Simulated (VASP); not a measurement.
# Si (P6_3/mmc) in VASP: notebook

Aim: see how the results for Si move with the level of theory and the settings. Levels: r2SCAN, PBE. Tasks: single point, relaxation of cell and atoms.

Everything below comes from runs of VASP 6.6.1. Logs are shortened: lines on timing, memory, paths and dates and some standing lists are left out, and cuts for length are marked.

## (1) The cell of the first run

Symmetry: P6_3/mmc, No. 194, hexagonal system. Conventional cell: a = 3.832 Å, b = 3.832 Å, c = 6.341 Å, α = 90.00°, β = 90.00°, γ = 120.00°. Si (site symmetry 3m) has 4 Si at 2.35 to 2.37 Å within 3.1 Å.

## (2) Single point, r2SCAN

The input, POSCAR:

```
Si
1.0
    3.8321168178      0.0000000000      0.0000000000
   -1.9160584089      3.3187105145      0.0000000000
    0.0000000000      0.0000000000      6.3412384215
Si
4
Direct
    0.3333333333      0.6666666667      0.0630612420
    0.6666666667      0.3333333333      0.5630612420
    0.3333333333      0.6666666667      0.4369387580
    0.6666666667      0.3333333333      0.9369387580
```

The input, INCAR.step1:

```
ALGO = Normal ; EDIFF = 1E-4
ENCUT = 520 ; GGA = PE
ISMEAR = -1 ; LASPH = True
LCHARG = False ; LREAL = False
LWAVE = True ; NBANDS = 16
NELM = 60 ; PREC = Accurate
SIGMA = 0.02
```

The input, INCAR.step2:

```
ALGO = Normal ; EDIFF = 1E-7
ENCUT = 520 ; ISIF = 2
ISMEAR = -1 ; ISTART = 1
LASPH = True ; LCHARG = False
LMIXTAU = True ; LREAL = False
LWAVE = False ; METAGGA = R2SCAN
NBANDS = 16 ; NELM = 60
PREC = Accurate ; SIGMA = 0.02
```

The input, KPOINTS:

```
k-points
0
Gamma
  12 12 4
```

Potentials or basis: VASP PAW PBE potentials, release 64 (Si).

Started as:

```sh
$ cat potpaw_PBE.64/Si/POTCAR > POTCAR
$ cp INCAR.step1 INCAR
$ mpirun -np 1 vasp_std > vasp.out
$ cp INCAR.step2 INCAR
$ mpirun -np 1 vasp_std > vasp.out
```

OUTCAR:

```text
EDIFF = 1E-7
   ENCUT = 520
   ISIF = 2
   ISMEAR = -1
   ISTART = 1
   LASPH = True
   LREAL = False
   METAGGA = R2SCAN
   NELM = 60
   PREC = Accurate

 ion  position               nearest neighbor table
   1  0.333  0.667  0.063-   4 2.35   4 2.35   4 2.35   3 2.37
   2  0.667  0.333  0.563-   3 2.35   3 2.35   3 2.35   4 2.37
   3  0.333  0.667  0.437-   2 2.35   2 2.35   2 2.35   1 2.37
   4  0.667  0.333  0.937-   1 2.35   1 2.35   1 2.35   2 2.37

  LATTYP: Found a hexagonal cell.
 ALAT       =     3.8321168178
 C/A-ratio  =     1.6547612515

  Lattice vectors:

 A1 = (   3.8321168178,   0.0000000000,   0.0000000000)
 A2 = (  -1.9160584089,   3.3187105145,   0.0000000000)
 A3 = (   0.0000000000,   0.0000000000,   6.3412384215)

Analysis of symmetry for initial positions (statically):
=====================================================================
 Subroutine PRICEL returns:
 Original cell was already a primitive cell.

 Routine SETGRP: Setting up the symmetry group for a
 hexagonal supercell.

 Subroutine GETGRP returns: Found 24 space group operations
 (whereof 12 operations were pure point group operations)
 out of a pool of 24 trial point group operations.

The static configuration has the point symmetry D_3d.
 The point group associated with its full space group is D_6h.

Analysis of symmetry for dynamics (positions and initial velocities):
=====================================================================
 Subroutine PRICEL returns:
 Original cell was already a primitive cell.

 Routine SETGRP: Setting up the symmetry group for a
 hexagonal supercell.

 Subroutine GETGRP returns: Found 24 space group operations
 (whereof 12 operations were pure point group operations)
 out of a pool of 24 trial point group operations.

The dynamic configuration has the point symmetry D_3d.
 The point group associated with its full space group is D_6h.

 Subroutine INISYM returns: Found 24 space group operations
 (whereof 12 operations are pure point group operations),
 and found     1 'primitive' translations

----------------------------------------------------------------------------------------

                                     Primitive cell

  volume of cell :      80.6459

  direct lattice vectors                    reciprocal lattice vectors
     3.832116818  0.000000000  0.000000000     0.260952379  0.150660926  0.000000000
    -1.916058409  3.318710515  0.000000000     0.000000000  0.301321852  0.000000000
     0.000000000  0.000000000  6.341238421     0.000000000  0.000000000  0.157697903

  length of vectors
     3.832116818  3.832116818  6.341238421     0.301321852  0.301321852  0.157697903

  position of ions in fractional coordinates (direct lattice)
     0.333333333  0.666666667  0.063061242
     0.666666667  0.333333333  0.563061242
     0.333333333  0.666666667  0.436938758
     0.666666667  0.333333333  0.936938758

  ion indices of the primitive-cell ions
   primitive index   ion index
                 1           1
                 2           2
                 3           3
                 4           4

----------------------------------------------------------------------------------------

 KPOINTS: k-points

Automatic generation of k-mesh.
 Grid dimensions read from file:
 generate k-points for:   12   12    4

 Generating k-lattice:

  Cartesian coordinates                     Fractional coordinates (reciprocal lattice)
     0.021746032  0.012555077  0.000000000     0.083333333  0.000000000  0.000000000
     0.000000000  0.025110154  0.000000000     0.000000000  0.083333333  0.000000000
     0.000000000  0.000000000  0.039424476     0.000000000  0.000000000  0.250000000

  Length of vectors
     0.025110154  0.025110154  0.039424476

  Shift w.r.t. Gamma in fractional coordinates (k-lattice)
     0.000000000  0.000000000  0.000000000

 Subroutine IBZKPT returns following result:
 ===========================================

 Found     57 irreducible k-points:

 Following reciprocal coordinates:
            Coordinates               Weight
  0.000000  0.000000  0.000000      1.000000
  0.083333  0.000000  0.000000      6.000000
  0.166667 -0.000000  0.000000      6.000000
  0.250000  0.000000  0.000000      6.000000
  0.333333 -0.000000  0.000000      6.000000
  0.416667  0.000000  0.000000      6.000000
[... 16 lines left out ...]
  0.250000  0.000000  0.250000     12.000000
  0.333333 -0.000000  0.250000     12.000000
 [... further k-points ...]
   k-points           NKPTS =     57   k-points in BZ     NKDIM =     57   number of bands    NBANDS=     16
   number of dos      NEDOS =    301   number of ions     NIONS =      4
   total plane-waves  NPLWV =  43200
   dimension x,y,z NGX =    30 NGY =   30 NGZ =   48
   dimension x,y,z NGXF=    60 NGYF=   60 NGZF=   96
   ions per type =               4
   NGX,Y,Z   is equivalent  to a cutoff of  13.01, 13.01, 12.58 a.u.
[... 62 lines left out ...]
 cond. band min:       6.5598383595   @ k =   0.5000   0.0000   0.0000
 fundamental gap:      0.6230489864
 Fermi energy:         6.2442813617

 k-point     1 :       0.0000    0.0000    0.0000
  band No.  band energies     occupation
      1      -6.8237      2.00000
      2      -4.4327      2.00000
      3      -1.5840      2.00000
      4       4.3339      2.00000
      5       4.3339      2.00000
      6       5.5589      2.00000
[... 8 lines left out ...]
     15      10.3871      0.00000
     16      12.2150      0.00000

 k-point     2 :       0.0833    0.0000    0.0000
  band No.  band energies     occupation
      1      -6.7386      2.00000
      2      -4.3456      2.00000
      3      -1.5388      2.00000
      4       3.6464      2.00000
      5       4.1564      2.00000
      6       5.3118      2.00000
[... 8 lines left out ...]
     15      10.7894      0.00000
     16      11.7126      0.00000

 k-point     3 :       0.1667   -0.0000    0.0000
  band No.  band energies     occupation
      1      -6.4855      2.00000
      2      -4.0859      2.00000
      3      -1.4316      2.00000
      4       2.4220      2.00000
      5       3.7613      2.00000
      6       4.0462      2.00000
[... 8 lines left out ...]
     15      11.5906      0.00000
     16      11.9560      0.00000

 k-point     4 :       0.2500    0.0000    0.0000
  band No.  band energies     occupation
      1      -6.0724      2.00000
      2      -3.6603      2.00000
      3      -1.3935      2.00000
      4       1.3416      2.00000
      5       2.6754      2.00000
      6       3.3436      2.00000
[... 8 lines left out ...]
     15      12.3728      0.00000
     16      12.8165      0.00000

 k-point     5 :       0.3333   -0.0000    0.0000
  band No.  band energies     occupation
      1      -5.5206      2.00000
      2      -3.0867      2.00000
      3      -1.7274      2.00000
      4       0.8325      2.00000
      5       1.3775      2.00000
      6       3.0058      2.00000
[... 8 lines left out ...]
     15      13.4852      0.00000
     16      13.4910      0.00000

 k-point     6 :       0.4167    0.0000    0.0000
  band No.  band energies     occupation
      1      -4.8993      2.00000
      2      -2.4288      2.00000
      3      -2.4279      2.00000
      4       0.2706      2.00000
      5       0.9214      2.00000
      6       2.7915      2.00000
[... 8 lines left out ...]
     15      12.9320      0.00000
     16      14.4939      0.00000
[... 267 lines left out ...]
 k-point    21 :       0.0833    0.0000    0.2500
  band No.  band energies     occupation
      1      -6.5276      2.00000
      2      -4.9943      2.00000
      3      -0.5009      2.00000
      4       3.8036      2.00000
      5       3.8603      2.00000
      6       4.3229      2.00000
[... 8 lines left out ...]
     15      11.0579      0.00000
     16      12.5837      0.00000

 k-point    22 :       0.1667   -0.0000    0.2500
  band No.  band energies     occupation
      1      -6.2751      2.00000
      2      -4.7427      2.00000
      3      -0.4235      2.00000
      4       2.6456      2.00000
      5       3.1913      2.00000
      6       3.9312      2.00000
[... 8 lines left out ...]
     15      11.6176      0.00000
     16      12.4149      0.00000

 k-point    23 :       0.2500    0.0000    0.2500
  band No.  band energies     occupation
      1      -5.8635      2.00000
      2      -4.3348      2.00000
      3      -0.5101      2.00000
      4       1.6954      2.00000
      5       2.0091      2.00000
      6       3.5161      2.00000
[... 8 lines left out ...]
     15      12.2483      0.00000
     16      12.6979      0.00000

 k-point    24 :       0.3333   -0.0000    0.2500
  band No.  band energies     occupation
      1      -5.3148      2.00000
      2      -3.8020      2.00000
      3      -1.0875      2.00000
      4       0.7603      2.00000
      5       1.4747      2.00000
      6       3.1798      2.00000
[... 8 lines left out ...]
     15      13.3861      0.00000
     16      13.7990      0.00000

 [... further k-points ...]
[... 5 lines left out ...]
  --------------------------------------------------------------------------------------
  -------------------------------------------------------------------------------------
  Total       -0.1099651     -0.1099651     -0.1240040      0.0000000      0.0000000      0.0000000
  in kB       -2.1846571     -2.1846571     -2.4635659      0.0000000      0.0000000      0.0000000
  external PRESSURE =      -2.2776267 kB  Pullay stress =       0.0000000 kB

 VOLUME and BASIS-vectors are now :
 -----------------------------------------------------------------------------
  energy-cutoff  :      520.00
  volume of cell :       80.65
      direct lattice vectors                 reciprocal lattice vectors
     3.832116818  0.000000000  0.000000000     0.260952379  0.150660926  0.000000000
    -1.916058409  3.318710515  0.000000000     0.000000000  0.301321852  0.000000000
     0.000000000  0.000000000  6.341238421     0.000000000  0.000000000  0.157697903

 POSITION                                       TOTAL-FORCE (eV/Angst)
 -----------------------------------------------------------------------------------
     -0.00000      2.21247      0.39989        -0.000000      0.000000     -0.001078
      1.91606      1.10624      3.57051         0.000000      0.000000     -0.001078
     -0.00000      2.21247      2.77073        -0.000000     -0.000000      0.001078
      1.91606      1.10624      5.94135         0.000000     -0.000000      0.001078
 -----------------------------------------------------------------------------------
    total drift:                               -0.000000      0.000000     -0.000000

  FREE ENERGIE OF THE ION-ELECTRON SYSTEM (eV)
  ---------------------------------------------------
  free  energy   TOTEN  =       -35.0495791300 eV

  energy  without entropy=      -35.0495791290  energy(sigma->0) =      -35.04957913
```

Wall time 5.6 min (1 thread of Intel Xeon Platinum 8259CL at 2.50GHz (Skylake/Cascade Lake), shared host); peak memory 0.22 GiB.

What came out:

```
Free energy            : -35.0496 eV
Pressure               : -0.2 GPa
Band gap on the k mesh : 0.62 eV, indirect (least direct gap 1.38 eV)
```

Levels at points of the mesh, in eV from the valence-band top:
| k point | band 5 | band 6 | band 7 | band 8 | band 9 | band 10 | band 11 | band 12 |
| --- | --- | --- | --- | --- | --- | --- | --- | --- |
| (0.00, 0.00, 0.00) | -1.60 | -0.38 | 0.00 | 0.00 | 1.38 | 2.17 | 2.17 | 2.55 |
| (0.50, 0.00, 0.00) | -4.86 | -3.22 | -3.10 | -1.53 | 0.62 | 2.65 | 3.24 | 3.35 |
| (0.00, 0.00, 0.50) | -0.98 | -0.98 | -0.98 | -0.98 | 2.15 | 2.15 | 3.21 | 3.21 |
| (0.50, 0.00, 0.50) | -2.58 | -2.58 | -2.55 | -2.55 | 1.15 | 1.15 | 1.90 | 1.90 |

Caveat: the PAW data sets were made with another functional, which shifts forces and pressure a little. r2SCAN opens gaps a little over a GGA but as a rule still falls short of measured ones.

## (3) Single point, r2SCAN

POSCAR is that of step 2.

The input, INCAR.step1:

```
ALGO     = Normal         # electronic algorithm
EDIFF    = 1E-4           # SCF threshold, eV
ENCUT    = 520            # plane-wave cutoff, eV
GGA      = PE             # functional
ISMEAR   = 0              # smearing method
LASPH    = T              # aspherical terms in the spheres
LCHARG   = F              # write CHGCAR
LREAL    = F              # projectors in reciprocal space
LWAVE    = T              # write WAVECAR
NBANDS   = 16             # bands
NELM     = 60             # most SCF steps
PREC     = Accurate       # precision mode
SIGMA    = 0.01           # smearing width, eV
```

The input, INCAR.step2:

```
ALGO     = Normal         # electronic algorithm
EDIFF    = 1E-7           # SCF threshold, eV
ENCUT    = 520            # plane-wave cutoff, eV
ISIF     = 2              # what is computed and relaxed
ISMEAR   = 0              # smearing method
ISTART   = 1            
LASPH    = T              # aspherical terms in the spheres
LCHARG   = F              # write CHGCAR
LMIXTAU  = T            
LREAL    = F              # projectors in reciprocal space
LWAVE    = F              # write WAVECAR
METAGGA  = R2SCAN         # meta-GGA
NBANDS   = 16             # bands
NELM     = 60             # most SCF steps
PREC     = Accurate       # precision mode
SIGMA    = 0.01           # smearing width, eV
```

KPOINTS is that of step 2.

Potentials or basis: VASP PAW PBE potentials, release 64 (Si).

Started as:

```sh
$ cat potpaw_PBE.64/Si/POTCAR > POTCAR
$ cp INCAR.step1 INCAR
$ mpirun -np 1 vasp_std > vasp.out
$ cp INCAR.step2 INCAR
$ mpirun -np 1 vasp_std > vasp.out
```

It took 5.6 min on 1 thread of Intel Xeon Platinum 8259CL at 2.50GHz (Skylake/Cascade Lake), shared host; peak memory 0.22 GiB.

The run converged. Its results:

* Free energy: -35.0496 eV
* Pressure: -0.2 GPa
* Band gap on the k mesh: 0.62 eV, indirect (least direct gap 1.38 eV)

Levels at points of the mesh, in eV from the valence-band top:
| k point | band 6 | band 7 | band 8 | band 9 | band 10 | band 11 |
| --- | --- | --- | --- | --- | --- | --- |
| (0.00, 0.00, 0.00) | -0.38 | 0.00 | 0.00 | 1.38 | 2.17 | 2.17 |
| (0.50, 0.00, 0.00) | -3.22 | -3.10 | -1.53 | 0.62 | 2.65 | 3.24 |
| (0.00, 0.00, 0.50) | -0.98 | -0.98 | -0.98 | 2.15 | 2.15 | 3.21 |
| (0.50, 0.00, 0.50) | -2.58 | -2.55 | -2.55 | 1.15 | 1.15 | 1.90 |

Caveat: the PAW data sets were made with another functional, which shifts forces and pressure a little. r2SCAN opens gaps a little over a GGA but as a rule still falls short of measured ones.

## (4) Relaxation of cell and atoms, PBE

The input, INCAR:

```
  ALGO = Normal
  EDIFF = 1E-6
  EDIFFG = -0.005
  ENCUT = 600
  GGA = PE
  IBRION = 2
  ISIF = 3
  ISMEAR = -1
  LASPH = True
  LCHARG = False
  LREAL = False
  LWAVE = False
  NELM = 100
  NSW = 80
  PREC = Accurate
  SIGMA = 0.02
```

KPOINTS is that of step 3.

The input, POSCAR:

```
Si
1.0
    3.8313174605      0.0000000000      0.0000000000
   -1.9156587303      3.3180182508      0.0000000000
    0.0000000000      0.0000000000      6.3326220002
Si
4
Direct
    0.3333333300      0.6666666700      0.0630095000
    0.6666666700      0.3333333300      0.5630095000
    0.3333333300      0.6666666700      0.4369905000
    0.6666666700      0.3333333300      0.9369905000
```

Started as:

```sh
$ cat potpaw_PBE.64/Si/POTCAR > POTCAR
$ mpirun -np 1 vasp_std > vasp.out
```

Run time: 3.3 min. Hardware: 1 thread of Intel Xeon Platinum 8259CL at 2.50GHz (Skylake/Cascade Lake), shared host; peak memory 0.24 GiB.

Results (log left out):

```yaml
Free_energy: -21.6567 eV
Relaxed_volume: 20.42 Å³/atom
Relaxed_cell: a = 3.851 Å, b = 3.851 Å, c = 6.361 Å, α = 90.00°, β = 90.00°, γ = 120.00°
Space_group_after_relaxing_to_0.05_Å: P6_3/mmc (No. 194)
Energy_gained_by_relaxing: 1.2 meV/atom
Ionic_steps: 7
Pressure_after_relaxing: 0.0 GPa
Band_gap_on_the_k_mesh: 0.45 eV, indirect (least direct gap 0.99 eV)
```

Step by step:
```
step  energy change (eV)  largest force (eV/Å)  pressure (GPa)  volume (Å³)
   1              0.0000                0.0061            1.36        80.50
   2             -0.0028                0.0066           -0.86        82.51
   3             -0.0050                0.0064            0.01        81.69
   4             -0.0050                0.0064           -0.01        81.72
   5             -0.0050                0.0011           -0.02        81.72
   6             -0.0050                0.0016           -0.02        81.72
   7             -0.0050                0.0005            0.01        81.69
```

Final structure:
```
CELL_PARAMETERS angstrom
3.85069 0.00000 0.00000
-1.92535 3.33480 0.00000
0.00000 0.00000 6.36149
ATOMIC_POSITIONS crystal
Si 0.33333 0.66667 0.06291
Si 0.66667 0.33333 0.56291
Si 0.33333 0.66667 0.43709
Si 0.66667 0.33333 0.93709
```

Levels at points of the mesh, in eV from the valence-band top:
| k point | band 5 | band 6 | band 7 | band 8 | band 9 | band 10 | band 11 | band 12 |
| --- | --- | --- | --- | --- | --- | --- | --- | --- |
| (0.00, 0.00, 0.00) | -1.50 | -0.33 | 0.00 | 0.00 | 0.99 | 2.02 | 2.02 | 2.33 |
| (0.50, 0.00, 0.00) | -4.58 | -3.01 | -2.92 | -1.42 | 0.45 | 2.33 | 3.02 | 3.13 |
| (0.00, 0.00, 0.50) | -0.91 | -0.91 | -0.91 | -0.91 | 1.77 | 1.77 | 2.99 | 2.99 |
| (0.50, 0.00, 0.50) | -2.41 | -2.41 | -2.38 | -2.38 | 0.93 | 0.93 | 1.70 | 1.70 |

A k mesh can miss the band edges.

## (5) The runs side by side

```csv
task,level,cell,cutoff (eV),smearing,gap on the mesh (eV),pressure (GPa)
single point,r2SCAN,"a = 3.832, b = 3.832, c = 6.341 Å, angles 90.0, 90.0, 120.0°, 4 atoms",520,fermi-dirac 0.02 eV,0.62,-0.2
single point,r2SCAN,"a = 3.832, b = 3.832, c = 6.341 Å, angles 90.0, 90.0, 120.0°, 4 atoms",520,gaussian 0.01 eV,0.62,-0.2
relaxation of cell and atoms,PBE,"relaxed from a = 3.831, b = 3.831, c = 6.333 Å, angles 90.0, 90.0, 120.0°, 4 atoms",600,fermi-dirac 0.02 eV,0.45,0.0
```

Alike in all rows: potentials or basis VASP PAW PBE potentials, release 64 (Si); no spin polarisation; k mesh 12 × 12 × 4.

Caveats: the PAW data sets were made with another functional, which shifts forces and pressure a little (some runs).

Total energies depend on the potentials used, so only differences within one code and one set of settings carry meaning.
